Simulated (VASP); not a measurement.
Write the native input for VASP 6.6.1 that does the following.

```yaml
Task: single point
Functional: PBE
Potentials_or_basis: VASP PAW PBE potentials, release 64 (La, Co, P)
Cutoff: 520 eV
k_mesh: 10 × 10 × 10
Occupations: fermi-dirac, width 0.05 eV
Spin: collinear spin, ferromagnetic start
Starting_moments: "[0.0, 3.5, 3.5, 0.0, 0.0] μB"
Further_INCAR_settings: ALGO = Normal; EDIFF = 1e-06; NBANDS = 32
```

The structure of LaCo2P2 lies in POSCAR:

```
LaCo2P2
1.0
   -1.9001893235      1.9001893235      5.5070500327
    1.9001893235     -1.9001893235      5.5070500327
    1.9001893235      1.9001893235     -5.5070500327
La Co P
1 2 2
Direct
    0.0000000000      0.0000000000      0.0000000000
    0.2500000000      0.7500000000      0.5000000000
    0.7500000000      0.2500000000      0.5000000000
    0.6496509100      0.6496509100      0.0000000000
    0.3503490900      0.3503490900      0.0000000000
```

The cell is a database's computed one.

These files were run (other wordings do the same):

INCAR

```
ALGO = Normal
EDIFF = 1E-6
ENCUT = 520
GGA = PE
ISIF = 2
ISMEAR = -1
ISPIN = 2
LASPH = T
LCHARG = F
LMAXMIX = 6
LORBIT = 11
LREAL = F
LWAVE = F
MAGMOM = 0 3.5 3.5 0 0
NBANDS = 32
NELM = 120
PREC = Accurate
SIGMA = 0.05
```

KPOINTS

```
k-points
0
Gamma
  10 10 10
```

Potentials or basis: VASP PAW PBE potentials, release 64 (La, Co, P).

Command:

```bash
$ cat potpaw_PBE.64/La/POTCAR potpaw_PBE.64/Co/POTCAR potpaw_PBE.64/P/POTCAR > POTCAR
$ mpirun -np 1 vasp_std > vasp.out
```

It gave:

```yaml
Pressure: 1.8 GPa
Largest_force: 0.526 eV/Å
Band_gap_on_the_k_mesh: none (metal or under the smearing width)
Net_moment: 1.07 μB per cell
Site_moments: La +0.01; Co +0.52; P +0.01 μB
Valence_electrons_inside_the_program's_atomic_spheres: La 8.56; Co 8.57; P 2.50
```

Wall time 16 min on 1 thread of Intel(R) Xeon(R) 6975P-C (Granite Rapids), on a shared host, peak memory 0.72 GiB.
